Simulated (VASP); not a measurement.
# SnSe: the band gap up a ladder of functionals, part 6 of 7

Which functional reproduces the measured band gap of SnSe, and what does it cost? LASPH is on for some levels and off for others; the table marks which. The start is a cell from a database of measured crystal structures.

VASP 6.6.1, plane waves and PAW; the level of theory is named at each step.

So far, least gap on mesh and path (eV): step 2 (bands, level LDA, k 2×4×3) 0.478; step 7 (bands, level LAK, k 2×4×3) 1.09; step 9 (bands, level HSE06, k 2×4×3) 1.04; step 10 (bands, level HSEsol, k 2×4×3) 0.989; step 11 (bands, level r2SCANh, k 2×4×3) 1.25.

The database entry behind the starting cell differs from later determinations by our own check (a about 1 % short), so it need not match the best structure at ambient conditions.

### 12. Bands with PBE + SOC

This step: PBE, spin-orbit coupling; plane waves and PAW (Sn_d, Se) (VASP 6.6.1).

Spin-orbit coupling needs spinors and the noncollinear program, where each band holds one electron.

Input file INCAR:

```
SYSTEM = SnSe
PREC = Accurate
ENCUT = 400
EDIFF = 1E-06
NELM = 100
ISMEAR = 0
SIGMA = 0.02
LREAL = .FALSE.
ALGO = Normal
GGA = PE
LNONCOLLINEAR = .TRUE.
MAGMOM = 0 0 0 0 0 0 0 0 0 0 0 0 0 0 0 0 0 0 0 0 0 0 0 0
NBANDS = 98
GGA_COMPAT = .FALSE.
LASPH = .TRUE.
LSORBIT = .TRUE.
LORBIT = 11
LWAVE = .FALSE.
LCHARG = .FALSE.
KPAR = 4
NCORE = 2
```

Input file POSCAR:

```
SnSe
1.0
   11.3700000000      0.0000000000      0.0000000000
    0.0000000000      4.1860000000      0.0000000000
    0.0000000000      0.0000000000      4.4390000000
Sn Se
4 4
Direct
    0.1187000000      0.2500000000      0.0988000000
    0.3813000000      0.7500000000      0.5988000000
    0.6187000000      0.2500000000      0.4012000000
    0.8813000000      0.7500000000      0.9012000000
    0.8555000000      0.2500000000      0.4828000000
    0.6445000000      0.7500000000      0.9828000000
    0.3555000000      0.2500000000      0.0172000000
    0.1445000000      0.7500000000      0.5172000000
```

Input file KPOINTS:

```
Automatic mesh
0
Gamma
2 4 4
0 0 0
```

Input file KPOINTS_OPT:

```
Line mode
12
Line-mode
Reciprocal
  0.00000000   0.00000000   0.00000000 GAMMA
  0.00000000   0.50000000   0.00000000 X

  0.00000000   0.50000000   0.00000000 X
  0.00000000   0.50000000   0.50000000 S

  0.00000000   0.50000000   0.50000000 S
  0.00000000   0.00000000   0.50000000 Y

  0.00000000   0.00000000   0.50000000 Y
  0.00000000   0.00000000   0.00000000 GAMMA

  0.00000000   0.00000000   0.00000000 GAMMA
  0.50000000   0.00000000   0.00000000 Z

  0.50000000   0.00000000   0.00000000 Z
  0.50000000   0.50000000   0.00000000 U

  0.50000000   0.50000000   0.00000000 U
  0.50000000   0.50000000   0.50000000 R

  0.50000000   0.50000000   0.50000000 R
  0.50000000   0.00000000   0.50000000 T

  0.50000000   0.00000000   0.50000000 T
  0.50000000   0.00000000   0.00000000 Z

  0.00000000   0.00000000   0.50000000 Y
  0.50000000   0.00000000   0.50000000 T

  0.50000000   0.50000000   0.00000000 U
  0.00000000   0.50000000   0.00000000 X

  0.00000000   0.50000000   0.50000000 S
  0.50000000   0.50000000   0.50000000 R
```

PAW data sets: Sn_d and Se (PBE family, release 64).

Command:

```console
$ mpirun -np 8 vasp_ncl
```

Numbers of over 12 decimals in the logs are rounded to 6 here.

The log of the run:

```text
[banner, memory and clock lines left out]
running    8 mpi-ranks, on    1 nodes
[...]
LDA part: xc-table for (Slater+PW92), standard interpolation
 POSCAR, INCAR and KPOINTS ok, starting setup
[...]
entering main loop
       N       E                     dE             d eps       ncg     rms          rms(c)
DAV:   1     0.918998468315E+03    0.91900E+03   -0.30010E+04  3664   0.182E+03
DAV:   2     0.149581088519E+03   -0.76942E+03   -0.74757E+03  3528   0.553E+02
DAV:   3    -0.174548926084E+02   -0.16704E+03   -0.15806E+03  4030   0.211E+02
DAV:   4    -0.331236234898E+02   -0.15669E+02   -0.15258E+02  4150   0.649E+01
[...]
DAV:  11    -0.330501818202E+02   -0.79817E-04   -0.49471E-04  4056   0.129E-01    0.230E-02
DAV:  12    -0.330501892916E+02   -0.74715E-05   -0.42865E-05  4896   0.323E-02    0.134E-02
DAV:  13    -0.330501889726E+02    0.31897E-06   -0.76468E-06  3360   0.104E-02
   1 F= -.33050189E+02 E0= -.33050189E+02  d E =-.165229E-25  mag=    -0.0000    -0.0000    -0.0000
 Start KPOINTS_OPT (optional k-point list driver)
k-point batch [1-18\144]
       N       E                     dE             ncg
DAV:   1     0.598453538443E+04   -0.13700E+05     3680
DAV:   2    -0.785676624723E+04   -0.13841E+05     3528
DAV:   3    -0.108045635739E+05   -0.29478E+04     3978
DAV:   4    -0.110966957132E+05   -0.29213E+03     4144
[...]
DAV:   8    -0.111083327037E+05   -0.35293E-03     5060
DAV:   9    -0.111083327128E+05   -0.90928E-05     3462
DAV:  10    -0.111083327133E+05   -0.45491E-06     2638
[...]
k-point batch [127-144\144]
       N       E                     dE             ncg
DAV:   1     0.578851887611E+04   -0.31531E+05     3762
DAV:   2    -0.816178337559E+04   -0.13950E+05     3560
DAV:   3    -0.111073452494E+05   -0.29456E+04     4026
DAV:   4    -0.113688541185E+05   -0.26151E+03     4070
[...]
DAV:   8    -0.113790611688E+05   -0.40030E-03     5024
DAV:   9    -0.113790611792E+05   -0.10435E-04     3402
DAV:  10    -0.113790611796E+05   -0.41902E-06     2510
```

It took 3.9 min on 8 MPI ranks of Intel Xeon 6975P-C (Granite Rapids), shared host; peak memory 4.3 GiB.

OUTCAR, selected parts (step 12):

```text
  Total        5.7991725      2.5468911      2.2195728      0.0000000      0.0000000      0.0000000
  in kB       43.9776251     19.3141736     16.8319772      0.0000000      0.0000000      0.0000000
  external PRESSURE =      26.7079253 kB  Pullay stress =       0.0000000 kB

 POSITION                                       TOTAL-FORCE (eV/Angst)
 -----------------------------------------------------------------------------------
      1.34962      1.04650      0.43857        -0.166000      0.000000     -0.020832
      4.33538      3.13950      2.65807         0.166000     -0.000000     -0.020832
      7.03462      1.04650      1.78093        -0.166000      0.000000      0.020832
     10.02038      3.13950      4.00043         0.166000     -0.000000      0.020832
      9.72703      1.04650      2.14315         0.229681      0.000000     -0.002551
      7.32797      3.13950      4.36265        -0.229681     -0.000000     -0.002551
      4.04203      1.04650      0.07635         0.229681     -0.000000      0.002551
      1.64297      3.13950      2.29585        -0.229681     -0.000000      0.002551
 -----------------------------------------------------------------------------------
    total drift:                                0.000000      0.000000      0.000000

  FREE ENERGIE OF THE ION-ELECTRON SYSTEM (eV)
  ---------------------------------------------------
  free  energy   TOTEN  =       -33.0501889726 eV

  energy  without entropy=      -33.0501889726  energy(sigma->0) =      -33.05018897

 magnetization (x)
# of ion       s       p       d       tot
------------------------------------------
    1        0.000   0.000   0.000   0.000
    2        0.000   0.000   0.000   0.000
    3        0.000   0.000   0.000   0.000
    4        0.000   0.000   0.000   0.000
    5        0.000   0.000   0.000   0.000
    6        0.000   0.000   0.000   0.000
    7        0.000   0.000   0.000   0.000
    8        0.000   0.000   0.000   0.000
--------------------------------------------------
tot          0.000   0.000   0.000   0.000

 magnetization (y)
# of ion       s       p       d       tot
------------------------------------------
    1       -0.000  -0.000  -0.000  -0.000
    2        0.000   0.000   0.000   0.000
    3        0.000   0.000   0.000   0.000
    4       -0.000  -0.000  -0.000  -0.000
    5       -0.000  -0.000   0.000  -0.000
    6        0.000   0.000  -0.000   0.000
    7        0.000   0.000  -0.000   0.000
    8       -0.000  -0.000   0.000  -0.000
--------------------------------------------------
tot          0.000   0.000   0.000   0.000

 magnetization (z)
# of ion       s       p       d       tot
------------------------------------------
    1        0.000   0.000   0.000   0.000
    2        0.000   0.000   0.000   0.000
    3        0.000   0.000   0.000   0.000
    4        0.000   0.000   0.000   0.000
    5        0.000   0.000   0.000   0.000
    6        0.000   0.000   0.000   0.000
    7        0.000   0.000   0.000   0.000
    8        0.000   0.000   0.000   0.000
--------------------------------------------------
tot          0.000   0.000   0.000   0.000

[... 1 part as in an earlier step ...]

[... 2 further parts left out ...]
[key lines of the parts left out:]
E-fermi :   5.4786
```

LASPH is switched on together with spin-orbit coupling, so the change from the scalar run holds both. At this level the cell is under a pressure of 2.7 GPa, so at these settings it is away from equilibrium.

Electronic bands along the path, in eV, zero at the valence-band top; v1 is the highest filled band, c1 the lowest empty one:

```
          point     v4     v3     v2     v1    c1    c2    c3    c4
              Γ  -0.68  -0.68  -0.51  -0.51  0.73  0.73  2.81  2.81
0.45 of the way  -0.70  -0.70  -0.34  -0.34  1.01  1.01  1.27  1.27
              X  -0.78  -0.78  -0.78  -0.78  0.98  0.98  0.98  0.98
0.55 of the way  -1.04  -1.04  -0.91  -0.91  1.42  1.42  1.58  1.58
              S  -1.45  -1.45  -1.45  -1.45  2.73  2.73  2.73  2.73
0.55 of the way  -0.87  -0.87  -0.72  -0.72  1.32  1.32  1.48  1.48
              Y  -0.30  -0.30  -0.30  -0.30  1.16  1.16  1.16  1.16
0.55 of the way  -0.58  -0.58  -0.33  -0.33  0.98  0.98  1.53  1.53
              Γ  -0.68  -0.68  -0.51  -0.51  0.73  0.73  2.81  2.81
0.55 of the way  -0.63  -0.63  -0.51  -0.51  1.64  1.64  2.63  2.63
              Z  -0.55  -0.55  -0.55  -0.55  2.55  2.55  2.55  2.55
0.55 of the way  -0.46  -0.46  -0.44  -0.44  1.40  1.40  1.41  1.41
              U  -1.00  -1.00  -1.00  -1.00  1.41  1.41  1.41  1.41
0.45 of the way  -1.41  -1.41  -1.38  -1.38  2.18  2.18  2.24  2.24
              R  -1.47  -1.47  -1.47  -1.47  2.47  2.47  2.47  2.47
0.45 of the way  -1.22  -1.22  -1.22  -1.22  2.39  2.39  2.39  2.39
              T  -0.28  -0.28  -0.28  -0.28  1.16  1.16  1.16  1.16
0.55 of the way  -0.62  -0.62  -0.62  -0.62  1.98  1.98  1.98  1.98
              Z  -0.55  -0.55  -0.55  -0.55  2.55  2.55  2.55  2.55
      jump to Y  -0.30  -0.30  -0.30  -0.30  1.16  1.16  1.16  1.16
0.55 of the way  -0.27  -0.27  -0.27  -0.27  1.10  1.10  1.10  1.10
              T  -0.28  -0.28  -0.28  -0.28  1.16  1.16  1.16  1.16
      jump to U  -1.00  -1.00  -1.00  -1.00  1.41  1.41  1.41  1.41
0.45 of the way  -0.89  -0.89  -0.89  -0.89  1.17  1.17  1.17  1.17
              X  -0.78  -0.78  -0.78  -0.78  0.98  0.98  0.98  0.98
      jump to S  -1.45  -1.45  -1.45  -1.45  2.73  2.73  2.73  2.73
```

Of the projections kept (Sn, Se), the largest for each band there; the rest of the weight can lie on other orbitals:

```
point       v4       v3       v2       v1       c1       c2       c3       c4
    Γ  Se 0.74  Se 0.74  Se 0.70  Se 0.70  Sn 0.86  Sn 0.86  Sn 0.70  Sn 0.70
    X  Se 0.51  Se 0.51  Se 0.51  Se 0.51  Sn 0.69  Sn 0.69  Sn 0.69  Sn 0.69
    S  Se 0.67  Se 0.67  Se 0.67  Se 0.67  Sn 0.62  Sn 0.62  Sn 0.62  Sn 0.62
    Y  Sn 0.53  Sn 0.53  Sn 0.53  Sn 0.53  Sn 0.70  Sn 0.70  Sn 0.70  Sn 0.70
    Γ  Se 0.74  Se 0.74  Se 0.70  Se 0.70  Sn 0.86  Sn 0.86  Sn 0.70  Sn 0.70
    Z  Se 0.74  Se 0.74  Se 0.74  Se 0.74  Sn 0.61  Sn 0.61  Sn 0.61  Sn 0.61
```

The gap is 0.54 eV, indirect. Against PBE that is -0.01 eV, on another mesh; this run took 5.0 times the core time. The gap lies -0.29 eV from the measured 0.83 eV.

### 13. Bands with TB-mBJ + SOC

This step: TB-mBJ, spin-orbit coupling; plane waves and PAW (Sn_d, Se) (VASP 6.6.1).

Changes to INCAR since step 12:

```diff
@@ -4,3 +4,3 @@
 EDIFF = 1E-06
-NELM = 100
+NELM = 150
 ISMEAR = 0
@@ -9,3 +9,4 @@
 ALGO = Normal
-GGA = PE
+METAGGA = MBJ
+LASPH = .TRUE.
 LNONCOLLINEAR = .TRUE.
@@ -14,3 +15,2 @@
 GGA_COMPAT = .FALSE.
-LASPH = .TRUE.
 LSORBIT = .TRUE.
```

POSCAR is that of step 12.

KPOINTS is that of step 12.

KPOINTS_OPT is that of step 12.

Command:

```console
$ mpirun -np 8 vasp_ncl
```

The log of the run:

```text
[banner, memory and clock lines left out]
running    8 mpi-ranks, on    1 nodes
[...]
[... a notice as in an earlier step ...]

 LDA part: xc-table for (None), standard interpolation
 POSCAR, INCAR and KPOINTS ok, starting setup
[...]
entering main loop
       N       E                     dE             d eps       ncg     rms          rms(c)
DAV:   1     0.258355052339E+04    0.25836E+04   -0.29641E+04  3632   0.178E+03
DAV:   2     0.184169089930E+04   -0.74186E+03   -0.72071E+03  3528   0.536E+02
DAV:   3     0.168219989368E+04   -0.15949E+03   -0.15102E+03  4020   0.207E+02
DAV:   4     0.166724781875E+04   -0.14952E+02   -0.14540E+02  4164   0.632E+01
[...]
DAV:  32     0.167302909146E+04   -0.19482E-04   -0.74102E-10  1836   0.245E-04    0.405E-05
DAV:  33     0.167302907889E+04   -0.12566E-04   -0.39546E-10  1836   0.122E-04    0.250E-05
DAV:  34     0.167302907965E+04    0.75795E-06   -0.16065E-10  1836   0.944E-05
   1 F= 0.16730291E+04 E0= 0.16730291E+04  d E =-.205290E-26  mag=    -0.0000    -0.0000     0.0000
 Start KPOINTS_OPT (optional k-point list driver)
k-point batch [1-18\144]
       N       E                     dE             ncg
DAV:   1     0.567680881668E+04   -0.14008E+05     3688
DAV:   2    -0.829927169959E+04   -0.13976E+05     3528
DAV:   3    -0.112678318262E+05   -0.29686E+04     3978
DAV:   4    -0.115514895703E+05   -0.28366E+03     4054
[...]
DAV:   9    -0.115642980623E+05   -0.32103E-04     5052
DAV:  10    -0.115642980637E+05   -0.13813E-05     2714
DAV:  11    -0.115642980640E+05   -0.31224E-06     2412
[...]
k-point batch [127-144\144]
       N       E                     dE             ncg
DAV:   1     0.549560489943E+04   -0.31824E+05     3762
DAV:   2    -0.861139968821E+04   -0.14107E+05     3576
DAV:   3    -0.115549292858E+05   -0.29435E+04     4050
DAV:   4    -0.118082777050E+05   -0.25335E+03     4054
[...]
DAV:   9    -0.118197229737E+05   -0.33079E-04     4956
DAV:  10    -0.118197229752E+05   -0.15014E-05     2676
DAV:  11    -0.118197229755E+05   -0.31883E-06     2414
```

Elapsed: 6.2 min, on 8 MPI ranks; peak memory 5 GiB.

[end of part 6 of 7]

[Lines on the potential files, build, host, timing and source positions are cut from VASP's logs without a mark.]

[Logs are printed without paths, hosts, clocks, repeated set-up lines and the standing remarks that a program may print on its own settings, such as how far it seeks lower states.]

[Hosts, paths, dates, database ids (printed as entryN), source tags and the programs' standing remarks are cut or masked in the printed files.]

[A measured line is paired with the nearest computed mode of its activity, which favours agreement.]

[In band tables of VASP the shares of atoms and orbitals are scaled to a sum of 1 inside the atoms' spheres.]
